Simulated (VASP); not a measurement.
# Cu2P2O7 with r2SCAN: from relaxation to properties, part 8 of 9

Aim: relax Cu2P2O7, then compute properties on the relaxed cell. The start is a cell from a database of measured crystal structures.

VASP 6.6.1; r2SCAN, no spin polarisation; plane waves and PAW (Cu, P, O).

Still holding for the runs below: This run has no spin polarisation, although Cu can carry a moment. Oxides and halides of Cu are often magnetic insulators, and a metal at this level, without U or exact exchange, may be an artefact.

So far. Step 13 (Volume scan with r2SCAN (run 7)): The pressure falls from -7.13 to -10.13 GPa. The parabola predicted -10.13 GPa, which holds within 0.01 GPa. Step 15 (Fit for r2SCAN): The fitted volume lies +0.18 % from the relaxed one. At a finite cutoff and mesh the minimum of the energy and the zero of the stress don't quite coincide, and the relaxation stops at a threshold. The atoms bear forces along the scan, since they were held; freeing them would lower the modulus.

**16. Electric field gradients (r2SCAN)**

This step: r2SCAN, no spin polarisation; plane waves and PAW (Cu, P, O) (VASP 6.6.1).

Field gradients probe how far the charge around each nucleus departs from cubic symmetry; LASPH keeps the non-spherical terms inside the spheres.

Contents of INCAR:

```
SYSTEM = Cu2P2O7
PREC = Accurate
ENCUT = 520
EDIFF = 1E-07
NELM = 100
ISMEAR = 0
SIGMA = 0.05
LREAL = Auto
ALGO = Normal
METAGGA = R2SCAN
LASPH = .TRUE.
NBANDS = 96
LORBIT = 11
LWAVE = .FALSE.
LCHARG = .FALSE.
KPAR = 8
LEFG = .TRUE.
```

Contents of POSCAR:

```
Cu2P2O7
1.0
    3.4913944820     -4.0813054081     -0.0141363625
    3.4913944820      4.0813054081     -0.0141363625
   -3.1517220179      0.0000000000      8.5833480399
Cu P O
4 4 14
Direct
    0.6712906141      0.2917283905      0.5063433623
    0.7082716095      0.3287093859      0.9936566377
    0.3287093859      0.7082716095      0.4936566377
    0.2917283905      0.6712906141      0.0063433623
    0.1880462677      0.2037321383      0.2063922874
    0.7962678617      0.8119537323      0.2936077126
    0.8119537323      0.7962678617      0.7936077126
    0.2037321383      0.1880462677      0.7063922874
    0.9562208142      0.0437791858      0.2500000000
    0.0437791858      0.9562208142      0.7500000000
    0.3755296091      0.3759302202      0.3643866318
    0.6240697798      0.6244703909      0.1356133682
    0.6244703909      0.6240697798      0.6356133682
    0.3759302202      0.3755296091      0.8643866318
    0.0644153125      0.3759803735      0.1141831193
    0.6240196265      0.9355846875      0.3858168807
    0.9355846875      0.6240196265      0.8858168807
    0.3759803735      0.0644153125      0.6141831193
    0.3272913489      0.0266013310      0.1190189529
    0.9733986690      0.6727086511      0.3809810471
    0.6727086511      0.9733986690      0.8809810471
    0.0266013310      0.3272913489      0.6190189529
```

Contents of KPOINTS:

```
Automatic mesh
0
Gamma
5 5 3
0 0 0
```

Potentials, in the order of the species: Cu, P and O (PBE family, release 64).

Launch:

```console
$ mpirun -np 8 vasp_std
```

The program printed:

```text
[... set-up lines as in an earlier step ...]
 entering main loop
       N       E                     dE             d eps       ncg     rms          rms(c)
[... 15 cycles as in an earlier step ...]
DAV:  16    -0.201537440775E+03    0.58561E-06   -0.76582E-06  7120   0.147E-02    0.437E-03
DAV:  17    -0.201537440223E+03    0.55153E-06   -0.10218E-06  5728   0.620E-03    0.235E-03
DAV:  18    -0.201537440005E+03    0.21841E-06   -0.11136E-07  3288   0.744E-03    0.163E-03
DAV:  19    -0.201537440098E+03   -0.93629E-07   -0.34236E-07  4072   0.238E-03
ion   1
     0.0000000    -3.1795709    -0.5371272    -1.1900011   -25.6872786    19.9699243
     0.0000464    -3.1795709    -0.5371272    -1.1900011   -25.6872783    19.9699240
     0.0000639    -3.1795708    -0.5371272    -1.1900010   -25.6872780    19.9699238
     0.0000880    -3.1795708    -0.5371272    -1.1900010   -25.6872774    19.9699233
     0.0001211    -3.1795706    -0.5371272    -1.1900010   -25.6872763    19.9699225

     0.0000000   -17.8150598    -8.2846039   -16.0403674   -85.1600731    68.9631837
     0.0000464   -17.8151777    -8.2844760   -16.0401868   -85.1625072    68.9650293
     0.0000639   -17.8152471    -8.2843961   -16.0400753   -85.1639761    68.9661424
     0.0000880   -17.8153614    -8.2842619   -16.0398885   -85.1664196    68.9679934
     0.0001211   -17.8155488    -8.2840371   -16.0395767   -85.1704645    68.9710568

ion   2
     0.0000000     3.1795709     0.5371272    -1.1900011   -25.6872786    19.9699243
     0.0000464     3.1795709     0.5371272    -1.1900011   -25.6872783    19.9699240
     0.0000639     3.1795708     0.5371272    -1.1900010   -25.6872780    19.9699238
     0.0000880     3.1795708     0.5371272    -1.1900010   -25.6872774    19.9699233
     0.0001211     3.1795706     0.5371272    -1.1900010   -25.6872763    19.9699225

     0.0000000    17.8150598     8.2846039   -16.0403674   -85.1600731    68.9631837
     0.0000464    17.8151777     8.2844760   -16.0401868   -85.1625072    68.9650293
     0.0000639    17.8152471     8.2843961   -16.0400753   -85.1639761    68.9661424
     0.0000880    17.8153614     8.2842619   -16.0398885   -85.1664196    68.9679934
     0.0001211    17.8155488     8.2840371   -16.0395767   -85.1704645    68.9710568

ion   3
     0.0000000    -3.1795709    -0.5371272    -1.1900011   -25.6872786    19.9699243
     0.0000464    -3.1795709    -0.5371272    -1.1900011   -25.6872783    19.9699240
     0.0000639    -3.1795708    -0.5371272    -1.1900010   -25.6872780    19.9699238
     0.0000880    -3.1795708    -0.5371272    -1.1900010   -25.6872774    19.9699233
     0.0001211    -3.1795706    -0.5371272    -1.1900010   -25.6872763    19.9699225

     0.0000000   -17.8150598    -8.2846039   -16.0403674   -85.1600731    68.9631837
     0.0000464   -17.8151777    -8.2844760   -16.0401868   -85.1625072    68.9650293
     0.0000639   -17.8152471    -8.2843961   -16.0400753   -85.1639761    68.9661424
     0.0000880   -17.8153614    -8.2842619   -16.0398885   -85.1664196    68.9679934
     0.0001211   -17.8155488    -8.2840371   -16.0395767   -85.1704645    68.9710568

ion   4
     0.0000000     3.1795709     0.5371272    -1.1900011   -25.6872786    19.9699243
     0.0000464     3.1795709     0.5371272    -1.1900011   -25.6872783    19.9699240
     0.0000639     3.1795708     0.5371272    -1.1900010   -25.6872780    19.9699238
     0.0000880     3.1795708     0.5371272    -1.1900010   -25.6872774    19.9699233
     0.0001211     3.1795706     0.5371272    -1.1900010   -25.6872763    19.9699225

     0.0000000    17.8150598     8.2846039   -16.0403674   -85.1600731    68.9631837
     0.0000464    17.8151777     8.2844760   -16.0401868   -85.1625072    68.9650293
     0.0000639    17.8152471     8.2843961   -16.0400753   -85.1639761    68.9661424
     0.0000880    17.8153614     8.2842619   -16.0398885   -85.1664196    68.9679934
     0.0001211    17.8155488     8.2840371   -16.0395767   -85.1704645    68.9710568

ion   5
     0.0000000     0.6848712     0.4983880     0.7353634     0.3593335    -4.3761556
     0.0000365     0.6848712     0.4983880     0.7353634     0.3593335    -4.3761556
     0.0000503     0.6848712     0.4983880     0.7353634     0.3593335    -4.3761556
     0.0000692     0.6848712     0.4983880     0.7353633     0.3593335    -4.3761556
     0.0000953     0.6848712     0.4983880     0.7353633     0.3593335    -4.3761556

     0.0000000    12.6837202     1.1514978    12.4272829     9.7561860   -44.0955413
     0.0000365    12.6836910     1.1514964    12.4272545     9.7561630   -44.0954457
     0.0000503    12.6836731     1.1514956    12.4272371     9.7561490   -44.0953870
     0.0000692    12.6836433     1.1514942    12.4272080     9.7561255   -44.0952893
     0.0000953    12.6835940     1.1514919    12.4271601     9.7560867   -44.0951279

ion   6
     0.0000000    -0.6848712    -0.4983880     0.7353634     0.3593335    -4.3761556
     0.0000365    -0.6848712    -0.4983880     0.7353634     0.3593335    -4.3761556
     0.0000503    -0.6848712    -0.4983880     0.7353634     0.3593335    -4.3761556
     0.0000692    -0.6848712    -0.4983880     0.7353633     0.3593335    -4.3761556
     0.0000953    -0.6848712    -0.4983880     0.7353633     0.3593335    -4.3761556

     0.0000000   -12.6837202    -1.1514978    12.4272829     9.7561860   -44.0955413
     0.0000365   -12.6836910    -1.1514964    12.4272545     9.7561630   -44.0954457
     0.0000503   -12.6836731    -1.1514956    12.4272371     9.7561490   -44.0953870
     0.0000692   -12.6836433    -1.1514942    12.4272080     9.7561255   -44.0952893
     0.0000953   -12.6835940    -1.1514919    12.4271601     9.7560867   -44.0951279

ion   7
     0.0000000     0.6848712     0.4983880     0.7353634     0.3593335    -4.3761556
     0.0000365     0.6848712     0.4983880     0.7353634     0.3593335    -4.3761556
     0.0000503     0.6848712     0.4983880     0.7353634     0.3593335    -4.3761556
     0.0000692     0.6848712     0.4983880     0.7353633     0.3593335    -4.3761556
     0.0000953     0.6848712     0.4983880     0.7353633     0.3593335    -4.3761556

     0.0000000    12.6837202     1.1514978    12.4272829     9.7561860   -44.0955413
     0.0000365    12.6836910     1.1514964    12.4272545     9.7561630   -44.0954457
     0.0000503    12.6836731     1.1514956    12.4272371     9.7561490   -44.0953870
     0.0000692    12.6836433     1.1514942    12.4272080     9.7561255   -44.0952893
     0.0000953    12.6835940     1.1514919    12.4271601     9.7560867   -44.0951279

ion   8
     0.0000000    -0.6848712    -0.4983880     0.7353634     0.3593335    -4.3761556
[...]
0.0000000   -10.6503100     6.2159170   -25.6172582   -58.1411716    41.3371350
     0.0000293   -10.6503074     6.2159153   -25.6172509   -58.1411559    41.3371248
     0.0000403   -10.6503056     6.2159142   -25.6172460   -58.1411455    41.3371180
     0.0000555   -10.6503026     6.2159123   -25.6172377   -58.1411276    41.3371063
     0.0000765   -10.6502975     6.2159092   -25.6172237   -58.1410976    41.3370868

ion  14
     0.0000000     3.6713366    -1.8480745    -6.4426469   -16.8781634    14.4184052
     0.0000293     3.6713366    -1.8480745    -6.4426468   -16.8781633    14.4184051
     0.0000403     3.6713365    -1.8480745    -6.4426467   -16.8781631    14.4184050
     0.0000555     3.6713365    -1.8480744    -6.4426466   -16.8781629    14.4184049
     0.0000765     3.6713364    -1.8480744    -6.4426464   -16.8781624    14.4184045

     0.0000000    10.6503100    -6.2159170   -25.6172582   -58.1411716    41.3371350
     0.0000293    10.6503074    -6.2159153   -25.6172509   -58.1411559    41.3371248
     0.0000403    10.6503056    -6.2159142   -25.6172460   -58.1411455    41.3371180
     0.0000555    10.6503026    -6.2159123   -25.6172377   -58.1411276    41.3371063
     0.0000765    10.6502975    -6.2159092   -25.6172237   -58.1410976    41.3370868

ion  15
     0.0000000     1.8798792    21.6499909     5.3648039    -1.8128491     2.9201791
     0.0000293     1.8798792    21.6499907     5.3648038    -1.8128491     2.9201791
     0.0000403     1.8798792    21.6499906     5.3648038    -1.8128491     2.9201790
     0.0000555     1.8798792    21.6499903     5.3648037    -1.8128491     2.9201790
     0.0000765     1.8798792    21.6499896     5.3648036    -1.8128490     2.9201789

     0.0000000     1.6926852    72.8997766    17.0975892    -2.6394012    13.6338618
     0.0000293     1.6926853    72.8997571    17.0975847    -2.6394008    13.6338577
     0.0000403     1.6926854    72.8997441    17.0975817    -2.6394006    13.6338550
     0.0000555     1.6926854    72.8997219    17.0975767    -2.6394003    13.6338504
     0.0000765     1.6926856    72.8996847    17.0975681    -2.6393997    13.6338426

ion  16
     0.0000000    -1.8798792   -21.6499909     5.3648039    -1.8128491     2.9201791
     0.0000293    -1.8798792   -21.6499907     5.3648038    -1.8128491     2.9201791
     0.0000403    -1.8798792   -21.6499906     5.3648038    -1.8128491     2.9201790
     0.0000555    -1.8798792   -21.6499903     5.3648037    -1.8128491     2.9201790
     0.0000765    -1.8798792   -21.6499896     5.3648036    -1.8128490     2.9201789

     0.0000000    -1.6926852   -72.8997766    17.0975892    -2.6394012    13.6338618
     0.0000293    -1.6926853   -72.8997571    17.0975847    -2.6394008    13.6338577
     0.0000403    -1.6926854   -72.8997441    17.0975817    -2.6394006    13.6338550
     0.0000555    -1.6926854   -72.8997219    17.0975767    -2.6394003    13.6338504
     0.0000765    -1.6926856   -72.8996847    17.0975681    -2.6393997    13.6338426

ion  17
     0.0000000     1.8798792    21.6499909     5.3648039    -1.8128491     2.9201791
     0.0000293     1.8798792    21.6499907     5.3648038    -1.8128491     2.9201791
     0.0000403     1.8798792    21.6499906     5.3648038    -1.8128491     2.9201790
     0.0000555     1.8798792    21.6499903     5.3648037    -1.8128491     2.9201790
     0.0000765     1.8798792    21.6499896     5.3648036    -1.8128490     2.9201789

     0.0000000     1.6926852    72.8997766    17.0975892    -2.6394012    13.6338618
     0.0000293     1.6926853    72.8997571    17.0975847    -2.6394008    13.6338577
     0.0000403     1.6926854    72.8997441    17.0975817    -2.6394006    13.6338550
     0.0000555     1.6926854    72.8997219    17.0975767    -2.6394003    13.6338504
     0.0000765     1.6926856    72.8996847    17.0975681    -2.6393997    13.6338426

ion  18
     0.0000000    -1.8798792   -21.6499909     5.3648039    -1.8128491     2.9201791
     0.0000293    -1.8798792   -21.6499907     5.3648038    -1.8128491     2.9201791
     0.0000403    -1.8798792   -21.6499906     5.3648038    -1.8128491     2.9201790
     0.0000555    -1.8798792   -21.6499903     5.3648037    -1.8128491     2.9201790
     0.0000765    -1.8798792   -21.6499896     5.3648036    -1.8128490     2.9201789

     0.0000000    -1.6926852   -72.8997766    17.0975892    -2.6394012    13.6338618
     0.0000293    -1.6926853   -72.8997571    17.0975847    -2.6394008    13.6338577
     0.0000403    -1.6926854   -72.8997441    17.0975817    -2.6394006    13.6338550
     0.0000555    -1.6926854   -72.8997219    17.0975767    -2.6394003    13.6338504
     0.0000765    -1.6926856   -72.8996847    17.0975681    -2.6393997    13.6338426

ion  19
     0.0000000    -4.7322882   -19.3637320     4.9157879    -3.5497410     5.6654018
     0.0000293    -4.7322881   -19.3637318     4.9157878    -3.5497409     5.6654017
     0.0000403    -4.7322881   -19.3637317     4.9157878    -3.5497409     5.6654017
     0.0000555    -4.7322880   -19.3637314     4.9157877    -3.5497409     5.6654015
     0.0000765    -4.7322879   -19.3637308     4.9157876    -3.5497408     5.6654013

     0.0000000   -13.2483881   -66.6645934    16.2181225   -10.1906247    24.1466058
     0.0000293   -13.2483849   -66.6645754    16.2181182   -10.1906221    24.1465988
     0.0000403   -13.2483827   -66.6645634    16.2181153   -10.1906205    24.1465941
     0.0000555   -13.2483791   -66.6645430    16.2181104   -10.1906176    24.1465861
     0.0000765   -13.2483729   -66.6645086    16.2181022   -10.1906128    24.1465726

ion  20
     0.0000000     4.7322882    19.3637320     4.9157879    -3.5497410     5.6654018
     0.0000293     4.7322881    19.3637318     4.9157878    -3.5497409     5.6654017
     0.0000403     4.7322881    19.3637317     4.9157878    -3.5497409     5.6654017
     0.0000555     4.7322880    19.3637314     4.9157877    -3.5497409     5.6654015
     0.0000765     4.7322879    19.3637308     4.9157876    -3.5497408     5.6654013

     0.0000000    13.2483881    66.6645934    16.2181225   -10.1906247    24.1466058
     0.0000293    13.2483849    66.6645754    16.2181182   -10.1906221    24.1465988
     0.0000403    13.2483827    66.6645634    16.2181153   -10.1906205    24.1465941
     0.0000555    13.2483791    66.6645430    16.2181104   -10.1906176    24.1465861
     0.0000765    13.2483729    66.6645086    16.2181022   -10.1906128    24.1465726

ion  21
     0.0000000    -4.7322882   -19.3637320     4.9157879    -3.5497410     5.6654018
     0.0000293    -4.7322881   -19.3637318     4.9157878    -3.5497409     5.6654017
     0.0000403    -4.7322881   -19.3637317     4.9157878    -3.5497409     5.6654017
     0.0000555    -4.7322880   -19.3637314     4.9157877    -3.5497409     5.6654015
     0.0000765    -4.7322879   -19.3637308     4.9157876    -3.5497408     5.6654013

     0.0000000   -13.2483881   -66.6645934    16.2181225   -10.1906247    24.1466058
     0.0000293   -13.2483849   -66.6645754    16.2181182   -10.1906221    24.1465988
     0.0000403   -13.2483827   -66.6645634    16.2181153   -10.1906205    24.1465941
     0.0000555   -13.2483791   -66.6645430    16.2181104   -10.1906176    24.1465861
     0.0000765   -13.2483729   -66.6645086    16.2181022   -10.1906128    24.1465726

ion  22
     0.0000000     4.7322882    19.3637320     4.9157879    -3.5497410     5.6654018
     0.0000293     4.7322881    19.3637318     4.9157878    -3.5497409     5.6654017
     0.0000403     4.7322881    19.3637317     4.9157878    -3.5497409     5.6654017
     0.0000555     4.7322880    19.3637314     4.9157877    -3.5497409     5.6654015
     0.0000765     4.7322879    19.3637308     4.9157876    -3.5497408     5.6654013

     0.0000000    13.2483881    66.6645934    16.2181225   -10.1906247    24.1466058
     0.0000293    13.2483849    66.6645754    16.2181182   -10.1906221    24.1465988
     0.0000403    13.2483827    66.6645634    16.2181153   -10.1906205    24.1465941
     0.0000555    13.2483791    66.6645430    16.2181104   -10.1906176    24.1465861
     0.0000765    13.2483729    66.6645086    16.2181022   -10.1906128    24.1465726

   1 F= -.20153744E+03 E0= -.20152556E+03  d E =-.237673E-01
```

It took 3.4 min on 8 MPI ranks of Intel Xeon 6975P-C (Granite Rapids), shared host; peak memory 4.7 GiB.

[end of part 8 of 9]

[Lines on the potential files, build, host, timing and source positions are cut from VASP's logs without a mark.]

[Logs are printed without paths, hosts, clocks, repeated set-up lines and the standing remarks that a program may print on its own settings, such as how far it seeks lower states.]

[Hosts, paths, dates, database ids (printed as entryN), source tags and the programs' standing remarks are cut or masked in the printed files.]

[A measured line is paired with the nearest computed mode of its activity, which favours agreement.]

[In band tables of VASP the shares of atoms and orbitals are scaled to a sum of 1 inside the atoms' spheres.]
